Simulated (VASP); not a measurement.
# Cs2TlBiI6 (Fm-3m) in VASP: single point with PBEsol

Aim: the single point of Cs2TlBiI6 with PBEsol.

Everything below comes from runs of VASP 6.6.1. Logs are shortened: lines on timing, memory, paths and dates and some standing lists are left out, and cuts for length are marked.

## Step 1: The cell of the first run

It takes space group Fm-3m (No. 225, cubic). The conventional cell has a = 12.852 Å, b = 12.852 Å, c = 12.852 Å, α = 90.00°, β = 90.00°, γ = 90.00°. Within 4.4 Å of Tl (site symmetry m-3m) lie 6 I at 3.33 Å. Within 4.1 Å of Bi (site symmetry m-3m) lie 6 I at 3.09 Å. I (site symmetry 4mm) has 1 Bi at 3.09 Å and 1 Tl at 3.33 Å within 4.1 Å.

## Step 2: Single point, PBEsol

INCAR

```
ALGO = Normal
EDIFF = 1E-7
ENCUT = 520
GGA = PS
ISIF = 2
ISMEAR = 0
LASPH = True
LCHARG = True
LELF = True
LREAL = False
LVHAR = True
LWAVE = False
NBANDS = 55
NELM = 80
PREC = Accurate
SIGMA = 0.05
```

KPOINTS

```
k-points
0
Gamma
  4 4 4
```

POSCAR

```
Cs2TlBiI6
1.0
    0.0000000000      6.4259000000      6.4259000000
    6.4259000000      0.0000000000      6.4259000000
    6.4259000000      6.4259000000      0.0000000000
Cs Tl Bi I
2 1 1 6
Direct
    0.7500000000      0.7500000000      0.7500000000
    0.2500000000      0.2500000000      0.2500000000
    0.5000000000      0.5000000000      0.5000000000
    0.0000000000      0.0000000000      0.0000000000
    0.7594320000      0.2405680000      0.2405680000
    0.2405680000      0.2405680000      0.7594320000
    0.2405680000      0.7594320000      0.7594320000
    0.2405680000      0.7594320000      0.2405680000
    0.7594320000      0.2405680000      0.7594320000
    0.7594320000      0.7594320000      0.2405680000
```

Potentials or basis: VASP PAW PBE potentials, release 64 (Cs_sv, Tl_d, Bi_d, I).

The run is started by

```
> cat potpaw_PBE.64/Cs_sv/POTCAR potpaw_PBE.64/Tl_d/POTCAR potpaw_PBE.64/Bi_d/POTCAR potpaw_PBE.64/I/POTCAR > POTCAR
> mpirun -np 1 vasp_std > vasp.out
```

OUTCAR:

```text
EDIFF = 1E-7
   ENCUT = 520
   GGA = PS
   ISIF = 2
   ISMEAR = 0
   LASPH = True
   LREAL = False
   NELM = 80
   PREC = Accurate

 ion  position               nearest neighbor table
   1  0.750  0.750  0.750-
   2  0.250  0.250  0.250-
   3  0.500  0.500  0.500-   5 3.33   6 3.33   7 3.33   8 3.33   9 3.33  10 3.33
   4  0.000  0.000  0.000-   5 3.09   6 3.09   7 3.09   8 3.09   9 3.09  10 3.09
   5  0.759  0.241  0.241-   4 3.09   3 3.33
   6  0.241  0.241  0.759-   4 3.09   3 3.33
   7  0.241  0.759  0.759-   4 3.09   3 3.33
   8  0.241  0.759  0.241-   4 3.09   3 3.33
   9  0.759  0.241  0.759-   4 3.09   3 3.33
  10  0.759  0.759  0.241-   4 3.09   3 3.33

  LATTYP: Found a face centered cubic cell.
 ALAT       =    12.8518000000

  Lattice vectors:

 A1 = (   0.0000000000,   6.4259000000,   6.4259000000)
 A2 = (   6.4259000000,   0.0000000000,   6.4259000000)
 A3 = (   6.4259000000,   6.4259000000,   0.0000000000)

Analysis of symmetry for initial positions (statically):
=====================================================================
 Subroutine PRICEL returns:
 Original cell was already a primitive cell.

 Routine SETGRP: Setting up the symmetry group for a
 face centered cubic supercell.

 Subroutine GETGRP returns: Found 48 space group operations
 (whereof 48 operations were pure point group operations)
 out of a pool of 48 trial point group operations.

The static configuration has the point symmetry O_h .

Analysis of symmetry for dynamics (positions and initial velocities):
=====================================================================
 Subroutine PRICEL returns:
 Original cell was already a primitive cell.

 Routine SETGRP: Setting up the symmetry group for a
 face centered cubic supercell.

 Subroutine GETGRP returns: Found 48 space group operations
 (whereof 48 operations were pure point group operations)
 out of a pool of 48 trial point group operations.

The dynamic configuration has the point symmetry O_h .

 Subroutine INISYM returns: Found 48 space group operations
 (whereof 48 operations are pure point group operations),
 and found     1 'primitive' translations

----------------------------------------------------------------------------------------

                                     Primitive cell

  volume of cell :     530.6790

  direct lattice vectors                    reciprocal lattice vectors
     0.000000000  6.425900000  6.425900000    -0.077810112  0.077810112  0.077810112
     6.425900000  0.000000000  6.425900000     0.077810112 -0.077810112  0.077810112
     6.425900000  6.425900000  0.000000000     0.077810112  0.077810112 -0.077810112

  length of vectors
     9.087594930  9.087594930  9.087594930     0.134771068  0.134771068  0.134771068

  position of ions in fractional coordinates (direct lattice)
     0.750000000  0.750000000  0.750000000
     0.250000000  0.250000000  0.250000000
     0.500000000  0.500000000  0.500000000
     0.000000000  0.000000000  0.000000000
     0.759432000  0.240568000  0.240568000
     0.240568000  0.240568000  0.759432000
     0.240568000  0.759432000  0.759432000
     0.240568000  0.759432000  0.240568000
     0.759432000  0.240568000  0.759432000
     0.759432000  0.759432000  0.240568000

  ion indices of the primitive-cell ions
   primitive index   ion index
                 1           1
                 2           2
                 3           3
                 4           4
                 5           5
                 6           6
                 7           7
                 8           8
                 9           9
                10          10

----------------------------------------------------------------------------------------

 KPOINTS: k-points

Automatic generation of k-mesh.
 Grid dimensions read from file:
 generate k-points for:    4    4    4

 Generating k-lattice:

  Cartesian coordinates                     Fractional coordinates (reciprocal lattice)
    -0.019452528  0.019452528  0.019452528     0.250000000  0.000000000  0.000000000
     0.019452528 -0.019452528  0.019452528     0.000000000  0.250000000  0.000000000
     0.019452528  0.019452528 -0.019452528     0.000000000  0.000000000  0.250000000

  Length of vectors
     0.033692767  0.033692767  0.033692767

  Shift w.r.t. Gamma in fractional coordinates (k-lattice)
     0.000000000  0.000000000  0.000000000

 Subroutine IBZKPT returns following result:
 ===========================================

 Found      8 irreducible k-points:

 Following reciprocal coordinates:
            Coordinates               Weight
  0.000000  0.000000  0.000000      1.000000
  0.250000  0.000000  0.000000      8.000000
  0.500000  0.000000  0.000000      4.000000
  0.250000  0.250000  0.000000      6.000000
  0.500000  0.250000  0.000000     24.000000
 -0.250000  0.250000  0.000000     12.000000
  0.500000  0.500000  0.000000      3.000000
 -0.250000  0.500000  0.250000      6.000000
   k-points           NKPTS =      8   k-points in BZ     NKDIM =      8   number of bands    NBANDS=     55
   number of dos      NEDOS =    301   number of ions     NIONS =     10
   total plane-waves  NPLWV = 343000
   dimension x,y,z NGX =    70 NGY =   70 NGZ =   70
   dimension x,y,z NGXF=   140 NGYF=  140 NGZF=  140
   ions per type =               2   1   1   6
   NGX,Y,Z   is equivalent  to a cutoff of  12.81, 12.81, 12.81 a.u.
   NGXF,Y,Z  is equivalent  to a cutoff of  25.61, 25.61, 25.61 a.u.
 SYSTEM =  unknown system
   PREC   = accura    normal or accurate (medium, high low for compatibility)
   ISTART =      0    job   : 0-new  1-cont  2-samecut
   ICHARG =      2    charge: 1-file 2-atom 10-const
   ISPIN  =      1    spin polarized calculation?
   LNONCOLLINEAR =      F non collinear calculations
   LSORBIT =      F    spin-orbit coupling
   LASPH  =      T    aspherical Exc in radial PAW
   ENCUT  =  520.0 eV  38.22 Ry    6.18 a.u.  16.90 16.90 16.90*2*pi/ulx,y,z
   NELM   =     80;   NELMIN=  2; NELMDL= -5     # of ELM steps
   EDIFF  = 0.1E-06   stopping-criterion for ELM
   LREAL  =      F    real-space projection
   EDIFFG = 0.1E-05   stopping-criterion for IOM
   NSW    =      0    number of steps for IOM
   IBRION =     -1    ionic relax: 0-MD 1-quasi-New 2-CG
   NFREE  =      0    steps in history (QN), initial steepest desc. (CG)
   ISIF   =      2    stress and relaxation
   ISYM   =      2    0-nonsym 1-usesym 2-fastsym
   POTIM  = 0.5000    time-step for ionic-motion
   TEBEG  =    0.0;   TEEND  =   0.0 temperature during run
   PSTRESS=    0.0 pullay stress
   NELECT =      88.0000    total number of electrons
   NUPDOWN=      -1.0000    fix difference up-down
   EMIN   =  10.00;   EMAX   =-10.00  energy-range for DOS
   EFERMI =   0.00;   METHOD = LEGACY
   ISMEAR =     0;   SIGMA  =   0.05  broadening in eV -4-tet -1-fermi 0-gaus
   EFERMI_NEDOS =   21; number of points for ismear=-14 and -15
   IALGO  =     38    algorithm
   IMIX   =      4    mixing-type and parameters
     AMIX     =   0.40;   BMIX     =  1.00
     AMIX_MAG =   1.60;   BMIX_MAG =  1.00
  volume/ion in A,a.u.               =      53.07       358.12
  Fermi-wavevector in a.u.,A,eV,Ry     =   0.899411  1.699641 11.006311  0.808941
  Thomas-Fermi vector in A             =   2.022242
   LORBIT       =      0    0 simple, 1 ext, 2 COOP (PROOUT), +10 PAW based schemes
   GGA     = PS    functional components
   LHFCALC =     F    Hartree Fock is set to
   AEXX    =    0.0000 exact exchange contribution
   IVDW    =     0    specifies the selected vdW correction
   LEPSILON=     F    determine dielectric tensor
   LRPA    =     F    only Hartree local field effects (RPA)
 non-spin polarized calculation
 Gauss-broadening in eV      SIGMA  =   0.05
  energy-cutoff  :      520.00
  volume of cell :      530.68
 maximum number of plane-waves:     14344
 NGX is ok and might be reduce to    70
   NGX = 33   NGY = 33   NGZ = 33

 number of electron      87.9999998 magnetization

 Free energy of the ion-electron system (eV)
  ---------------------------------------------------
  ext. energy  EPLUGINS =         0.00000000
  ---------------------------------------------------
  free energy    TOTEN  =       -28.35047728 eV

  energy without entropy =      -28.35047728  energy(sigma->0) =      -28.35047728

 E-fermi :   1.3809     XC(G=0):  -7.2757

 val. band max:        1.1390274351   @ k =   0.0000   0.0000   0.0000
 cond. band min:       2.4716220025   @ k =   0.0000   0.0000   0.0000
 fundamental gap:      1.3325945674
 Fermi energy:         1.3809399688

 k-point     1 :       0.0000    0.0000    0.0000
  band No.  band energies     occupation
      1     -21.8774      2.00000
      2     -21.8774      2.00000
      3     -21.8607      2.00000
      4     -21.8607      2.00000
      5     -21.8607      2.00000
      6     -20.3191      2.00000
[... 47 lines left out ...]
     54       5.6875      0.00000
     55       5.9165      0.00000

 k-point     2 :       0.2500    0.0000    0.0000
  band No.  band energies     occupation
      1     -21.8774      2.00000
      2     -21.8774      2.00000
      3     -21.8607      2.00000
      4     -21.8607      2.00000
      5     -21.8607      2.00000
      6     -20.3190      2.00000
[... 47 lines left out ...]
     54       5.7970      0.00000
     55       6.0606      0.00000
[... 288 lines left out ...]
     54       6.2569      0.00000
     55       6.2592      0.00000

 k-point     8 :      -0.2500    0.5000    0.2500
  band No.  band energies     occupation
      1     -21.8774      2.00000
      2     -21.8774      2.00000
      3     -21.8607      2.00000
      4     -21.8607      2.00000
      5     -21.8607      2.00000
      6     -20.3188      2.00000
[... 47 lines left out ...]
     54       6.1240      0.00000
     55       6.3866      0.00000

------------------------ aborting loop because EDIFF is reached ----------------------------------------

  FORCE on cell =-STRESS in cart. coord.  units (eV):
  Direction    XX          YY          ZZ          XY          YZ          ZX
  --------------------------------------------------------------------------------------
  -------------------------------------------------------------------------------------
  Total       -3.2744323     -3.2744323     -3.2744323      0.0000000     -0.0000000      0.0000000
  in kB       -9.8858660     -9.8858660     -9.8858660      0.0000000     -0.0000000      0.0000000
  external PRESSURE =      -9.8858660 kB  Pullay stress =       0.0000000 kB

 VOLUME and BASIS-vectors are now :
 -----------------------------------------------------------------------------
  energy-cutoff  :      520.00
  volume of cell :      530.68
      direct lattice vectors                 reciprocal lattice vectors
     0.000000000  6.425900000  6.425900000    -0.077810112  0.077810112  0.077810112
     6.425900000  0.000000000  6.425900000     0.077810112 -0.077810112  0.077810112
     6.425900000  6.425900000  0.000000000     0.077810112  0.077810112 -0.077810112

 POSITION                                       TOTAL-FORCE (eV/Angst)
 -----------------------------------------------------------------------------------
      9.63885      9.63885      9.63885         0.000000      0.000000      0.000000
      3.21295      3.21295      3.21295         0.000000      0.000000      0.000000
      6.42590      6.42590      6.42590         0.000000      0.000000      0.000000
      0.00000      0.00000      0.00000         0.000000      0.000000      0.000000
      3.09173      6.42590      6.42590        -0.060864      0.000000      0.000000
      6.42590      6.42590      3.09173         0.000000      0.000000     -0.060864
      9.76007      6.42590      6.42590         0.060864      0.000000      0.000000
      6.42590      3.09173      6.42590         0.000000     -0.060864      0.000000
      6.42590      9.76007      6.42590         0.000000      0.060864      0.000000
      6.42590      6.42590      9.76007         0.000000      0.000000      0.060864
 -----------------------------------------------------------------------------------
    total drift:                                0.000000      0.000000      0.000000

  FREE ENERGIE OF THE ION-ELECTRON SYSTEM (eV)
  ---------------------------------------------------
  free  energy   TOTEN  =       -28.3504772777 eV

  energy  without entropy=      -28.3504772777  energy(sigma->0) =      -28.35047728
```

Wall time 9.2 min (1 thread of Intel Xeon Platinum 8259CL at 2.50GHz (Skylake/Cascade Lake), shared host); peak memory 0.85 GiB.

What came out:

```yaml
Free_energy: -28.3505 eV
Pressure: -1.0 GPa
Largest_force: 0.061 eV/Å
Band_gap_on_the_k_mesh: 1.33 eV
```

Forces in eV/Å, atoms in the order of the input:
```
Cs   0.000  0.000  0.000
Cs   0.000  0.000  0.000
Tl   0.000  0.000  0.000
Bi   0.000  0.000  0.000
I   -0.061  0.000  0.000
I    0.000  0.000 -0.061
I    0.061  0.000  0.000
I    0.000 -0.061  0.000
I    0.000  0.061  0.000
I    0.000  0.000  0.061
```

Caveat: the PAW data sets were made with another functional, which shifts forces and pressure a little; spin-orbit coupling is left out, which moves the levels of the heavy elements. A k mesh can miss the band edges.
